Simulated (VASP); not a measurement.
# TiFe (Pm-3m) in VASP: single point with PBEsol

Aim: the single point of TiFe with PBEsol.

Program: VASP 6.6.1. These are calculated values, not measurements. Logs are shortened: lines on timing, memory, paths and dates and some standing lists are left out, and cuts for length are marked.

## 1. The cell of the first run

Symmetry: Pm-3m, No. 221, cubic system. Conventional cell: a = 2.917 Å, b = 2.917 Å, c = 2.917 Å, α = 90.00°, β = 90.00°, γ = 90.00°. Ti (site symmetry m-3m) has 8 Fe at 2.53 Å and 6 Ti at 2.92 Å within 3.3 Å. Fe (site symmetry m-3m) has 8 Ti at 2.53 Å and 6 Fe at 2.92 Å within 3.3 Å.

## 2. Single point, PBEsol

The input, INCAR:

```
SYSTEM = TiFe
ALGO = Normal
EDIFF = 1E-6
ENCUT = 520
GGA = PS
ISIF = 2
ISMEAR = -1
LASPH = .TRUE.
LCHARG = .FALSE.
LREAL = .FALSE.
LWAVE = .FALSE.
NBANDS = 17
NELM = 60
PREC = Accurate
SIGMA = 0.1
```

The input, KPOINTS:

```
k-points
0
G
  12 12 12
  0 0 0
```

The input, POSCAR:

```
TiFe
1.0
    2.9165757664      0.0000000000      0.0000000000
    0.0000000000      2.9165757664      0.0000000000
    0.0000000000      0.0000000000      2.9165757664
Ti Fe
1 1
Direct
    0.5000000000      0.5000000000      0.5000000000
    0.0000000000      0.0000000000      0.0000000000
```

Potentials or basis: VASP PAW PBE potentials, release 64 (Ti_sv, Fe).

Run with:

```sh
> cat potpaw_PBE.64/Ti_sv/POTCAR potpaw_PBE.64/Fe/POTCAR > POTCAR
> mpirun -np 1 vasp_std > vasp.out
```

OUTCAR:

```text
SYSTEM = TiFe
   EDIFF = 1E-6
   ENCUT = 520
   GGA = PS
   ISIF = 2
   ISMEAR = -1
   LASPH = .TRUE.
   LREAL = .FALSE.
   NELM = 60
   PREC = Accurate

 ion  position               nearest neighbor table
   1  0.500  0.500  0.500-   2 2.53   2 2.53   2 2.53   2 2.53   2 2.53   2 2.53   2 2.53   2 2.53

   2  0.000  0.000  0.000-   1 2.53   1 2.53   1 2.53   1 2.53   1 2.53   1 2.53   1 2.53   1 2.53

  LATTYP: Found a simple cubic cell.
 ALAT       =     2.9165757664

  Lattice vectors:

 A1 = (   2.9165757664,   0.0000000000,   0.0000000000)
 A2 = (   0.0000000000,   2.9165757664,   0.0000000000)
 A3 = (   0.0000000000,   0.0000000000,   2.9165757664)

Analysis of symmetry for initial positions (statically):
=====================================================================
 Subroutine PRICEL returns:
 Original cell was already a primitive cell.

 Routine SETGRP: Setting up the symmetry group for a
 simple cubic supercell.

 Subroutine GETGRP returns: Found 48 space group operations
 (whereof 48 operations were pure point group operations)
 out of a pool of 48 trial point group operations.

The static configuration has the point symmetry O_h .

Analysis of symmetry for dynamics (positions and initial velocities):
=====================================================================
 Subroutine PRICEL returns:
 Original cell was already a primitive cell.

 Routine SETGRP: Setting up the symmetry group for a
 simple cubic supercell.

 Subroutine GETGRP returns: Found 48 space group operations
 (whereof 48 operations were pure point group operations)
 out of a pool of 48 trial point group operations.

The dynamic configuration has the point symmetry O_h .

 Subroutine INISYM returns: Found 48 space group operations
 (whereof 48 operations are pure point group operations),
 and found     1 'primitive' translations

----------------------------------------------------------------------------------------

                                     Primitive cell

  volume of cell :      24.8096

  direct lattice vectors                    reciprocal lattice vectors
     2.916575766  0.000000000  0.000000000     0.342867829  0.000000000  0.000000000
     0.000000000  2.916575766  0.000000000     0.000000000  0.342867829  0.000000000
     0.000000000  0.000000000  2.916575766     0.000000000  0.000000000  0.342867829
[... 68 lines left out ...]
   total plane-waves  NPLWV =  13824
   dimension x,y,z NGX =    24 NGY =   24 NGZ =   24
   dimension x,y,z NGXF=    48 NGYF=   48 NGZF=   48
   ions per type =               1   1
   NGX,Y,Z   is equivalent  to a cutoff of  13.68, 13.68, 13.68 a.u.
   NGXF,Y,Z  is equivalent  to a cutoff of  27.36, 27.36, 27.36 a.u.
 SYSTEM =  TiFe
   PREC   = accura    normal or accurate (medium, high low for compatibility)
   ISTART =      0    job   : 0-new  1-cont  2-samecut
   ICHARG =      2    charge: 1-file 2-atom 10-const
   ISPIN  =      1    spin polarized calculation?
   LNONCOLLINEAR =      F non collinear calculations
   LSORBIT =      F    spin-orbit coupling
   LASPH  =      T    aspherical Exc in radial PAW
   ENCUT  =  520.0 eV  38.22 Ry    6.18 a.u.   5.42  5.42  5.42*2*pi/ulx,y,z
   NELM   =     60;   NELMIN=  2; NELMDL= -5     # of ELM steps
   EDIFF  = 0.1E-05   stopping-criterion for ELM
   LREAL  =      F    real-space projection
[... 7 lines left out ...]
   TEBEG  =    0.0;   TEEND  =   0.0 temperature during run
   PSTRESS=    0.0 pullay stress
   NELECT =      20.0000    total number of electrons
   NUPDOWN=      -1.0000    fix difference up-down
   EMIN   =  10.00;   EMAX   =-10.00  energy-range for DOS
   EFERMI =   0.00;   METHOD = LEGACY
   ISMEAR =    -1;   SIGMA  =   0.10  broadening in eV -4-tet -1-fermi 0-gaus
   EFERMI_NEDOS =   21; number of points for ismear=-14 and -15
   IALGO  =     38    algorithm
   IMIX   =      4    mixing-type and parameters
     AMIX     =   0.40;   BMIX     =  1.00
     AMIX_MAG =   1.60;   BMIX_MAG =  1.00
  volume/ion in A,a.u.               =      12.40        83.71
  Fermi-wavevector in a.u.,A,eV,Ry     =   1.523626  2.879235 31.585036  2.321435
  Thomas-Fermi vector in A             =   2.632043
   LORBIT       =      0    0 simple, 1 ext, 2 COOP (PROOUT), +10 PAW based schemes
   GGA     = PS    functional components
   LHFCALC =     F    Hartree Fock is set to
   AEXX    =    0.0000 exact exchange contribution
   IVDW    =     0    specifies the selected vdW correction
   LEPSILON=     F    determine dielectric tensor
   LRPA    =     F    only Hartree local field effects (RPA)
 non-spin polarized calculation
  energy-cutoff  :      520.00
  volume of cell :       24.81
 maximum number of plane-waves:       691
 NGX is ok and might be reduce to    24
   NGX = 11   NGY = 11   NGZ = 11

 number of electron      20.0000002 magnetization

 Free energy of the ion-electron system (eV)
  ---------------------------------------------------
  ext. energy  EPLUGINS =         0.00000000
  ---------------------------------------------------
  free energy    TOTEN  =       -18.23122037 eV

  energy without entropy =      -18.20854942  energy(sigma->0) =      -18.21988490

 E-fermi :   8.6962     XC(G=0): -13.1154

 val. band max:        8.6562007854   @ k =   0.4167   0.4167   0.0000
 cond. band min:       8.7480640003   @ k =   0.5000   0.5000   0.1667
 fundamental gap:      0.0918632149
 Fermi energy:         8.6961855945

 k-point     1 :       0.0000    0.0000    0.0000
  band No.  band energies     occupation
      1     -47.8344      2.00000
      2     -24.0036      2.00000
      3     -24.0036      2.00000
      4     -24.0036      2.00000
      5       1.1462      2.00000
      6       4.7975      2.00000
[... 457 lines left out ...]
      4     -23.9515      2.00000
      5       4.4901      2.00000
      6       5.1562      2.00000
[... 9 lines left out ...]
     16      13.2798      0.00000
     17      18.8666      0.00000

 [... further k-points ...]
[... 5 lines left out ...]
  --------------------------------------------------------------------------------------
  -------------------------------------------------------------------------------------
  Total       -0.0768943     -0.0768943     -0.0768943     -0.0000000      0.0000000      0.0000000
  in kB       -4.9657509     -4.9657509     -4.9657509     -0.0000000      0.0000000      0.0000000
  external PRESSURE =      -4.9657509 kB  Pullay stress =       0.0000000 kB

 VOLUME and BASIS-vectors are now :
 -----------------------------------------------------------------------------
  energy-cutoff  :      520.00
  volume of cell :       24.81
      direct lattice vectors                 reciprocal lattice vectors
     2.916575766  0.000000000  0.000000000     0.342867829  0.000000000  0.000000000
     0.000000000  2.916575766  0.000000000     0.000000000  0.342867829  0.000000000
     0.000000000  0.000000000  2.916575766     0.000000000  0.000000000  0.342867829

 POSITION                                       TOTAL-FORCE (eV/Angst)
 -----------------------------------------------------------------------------------
      1.45829      1.45829      1.45829         0.000000      0.000000      0.000000
      0.00000      0.00000      0.00000         0.000000      0.000000      0.000000
 -----------------------------------------------------------------------------------
    total drift:                                0.000000      0.000000     -0.000000

  FREE ENERGIE OF THE ION-ELECTRON SYSTEM (eV)
  ---------------------------------------------------
  free  energy   TOTEN  =       -18.2312203727 eV

  energy  without entropy=      -18.2085494198  energy(sigma->0) =      -18.21988490
```

OSZICAR:

```text
N       E                     dE             d eps       ncg     rms          rms(c)
DAV:   1     0.161161493579E+03    0.16116E+03   -0.10462E+04  2896   0.154E+03
DAV:   2    -0.728406950735E+01   -0.16845E+03   -0.16234E+03  2914   0.354E+02
DAV:   3    -0.204275778013E+02   -0.13144E+02   -0.12944E+02  4565   0.950E+01
DAV:   4    -0.209221769271E+02   -0.49460E+00   -0.49300E+00  3529   0.149E+01
DAV:   5    -0.209366462474E+02   -0.14469E-01   -0.14467E-01  3768   0.260E+00    0.170E+01
DAV:   6    -0.208445768405E+02    0.92069E-01   -0.25313E+01  2973   0.634E+01    0.162E+01
DAV:   7    -0.192578176173E+02    0.15868E+01   -0.23593E+01  3780   0.498E+01    0.131E+01
DAV:   8    -0.182526599425E+02    0.10052E+01   -0.42031E+00  4008   0.211E+01    0.281E+00
DAV:   9    -0.182285154468E+02    0.24144E-01   -0.11454E-01  3271   0.350E+00    0.188E+00
DAV:  10    -0.182325682967E+02   -0.40528E-02   -0.82641E-02  3572   0.309E+00    0.362E-01
DAV:  11    -0.182314382470E+02    0.11300E-02   -0.68245E-03  3504   0.919E-01    0.174E-01
DAV:  12    -0.182313949821E+02    0.43265E-04   -0.51132E-04  3438   0.217E-01    0.114E-01
DAV:  13    -0.182312222753E+02    0.17271E-03   -0.30802E-04  3211   0.174E-01    0.235E-02
DAV:  14    -0.182312199615E+02    0.23138E-05   -0.20862E-05  3349   0.407E-02    0.946E-03
DAV:  15    -0.182312203727E+02   -0.41124E-06   -0.13200E-06  1980   0.152E-02
   1 F= -.18231220E+02 E0= -.18219885E+02  d E =-.226710E-01
```

stdout:

```text
POSCAR found type information on POSCAR TiFe
 POSCAR found :  2 types and       2 ions
 scaLAPACK will be used
 -----------------------------------------------------------------------------
|                                                                             |
|                                                                             |
|     You enforced a specific xc type in the INCAR file but a different       |
|     I HOPE YOU KNOW WHAT YOU ARE DOING!                                     |
|                                                                             |
 -----------------------------------------------------------------------------

 LDA part: xc-table for (Slater+PW92), standard interpolation
 POSCAR, INCAR and KPOINTS ok, starting setup
 FFT: planning ... GRIDC
 FFT: planning ... GRID_SOFT
 FFT: planning ... GRID
 WAVECAR not read
 entering main loop
```

Run time: 44 s. Hardware: 1 thread of Intel Xeon 8259CL, shared host; peak memory 0.17 GiB.

What came out:

```
Free energy            : -18.2312 eV
Pressure               : -0.5 GPa
Band gap on the k mesh : zero (band 10 reaches 9.25 eV, above the bottom of band 11 at 8.28 eV)
```

Caveat: the PAW data sets were made with another functional, which shifts forces and pressure a little.
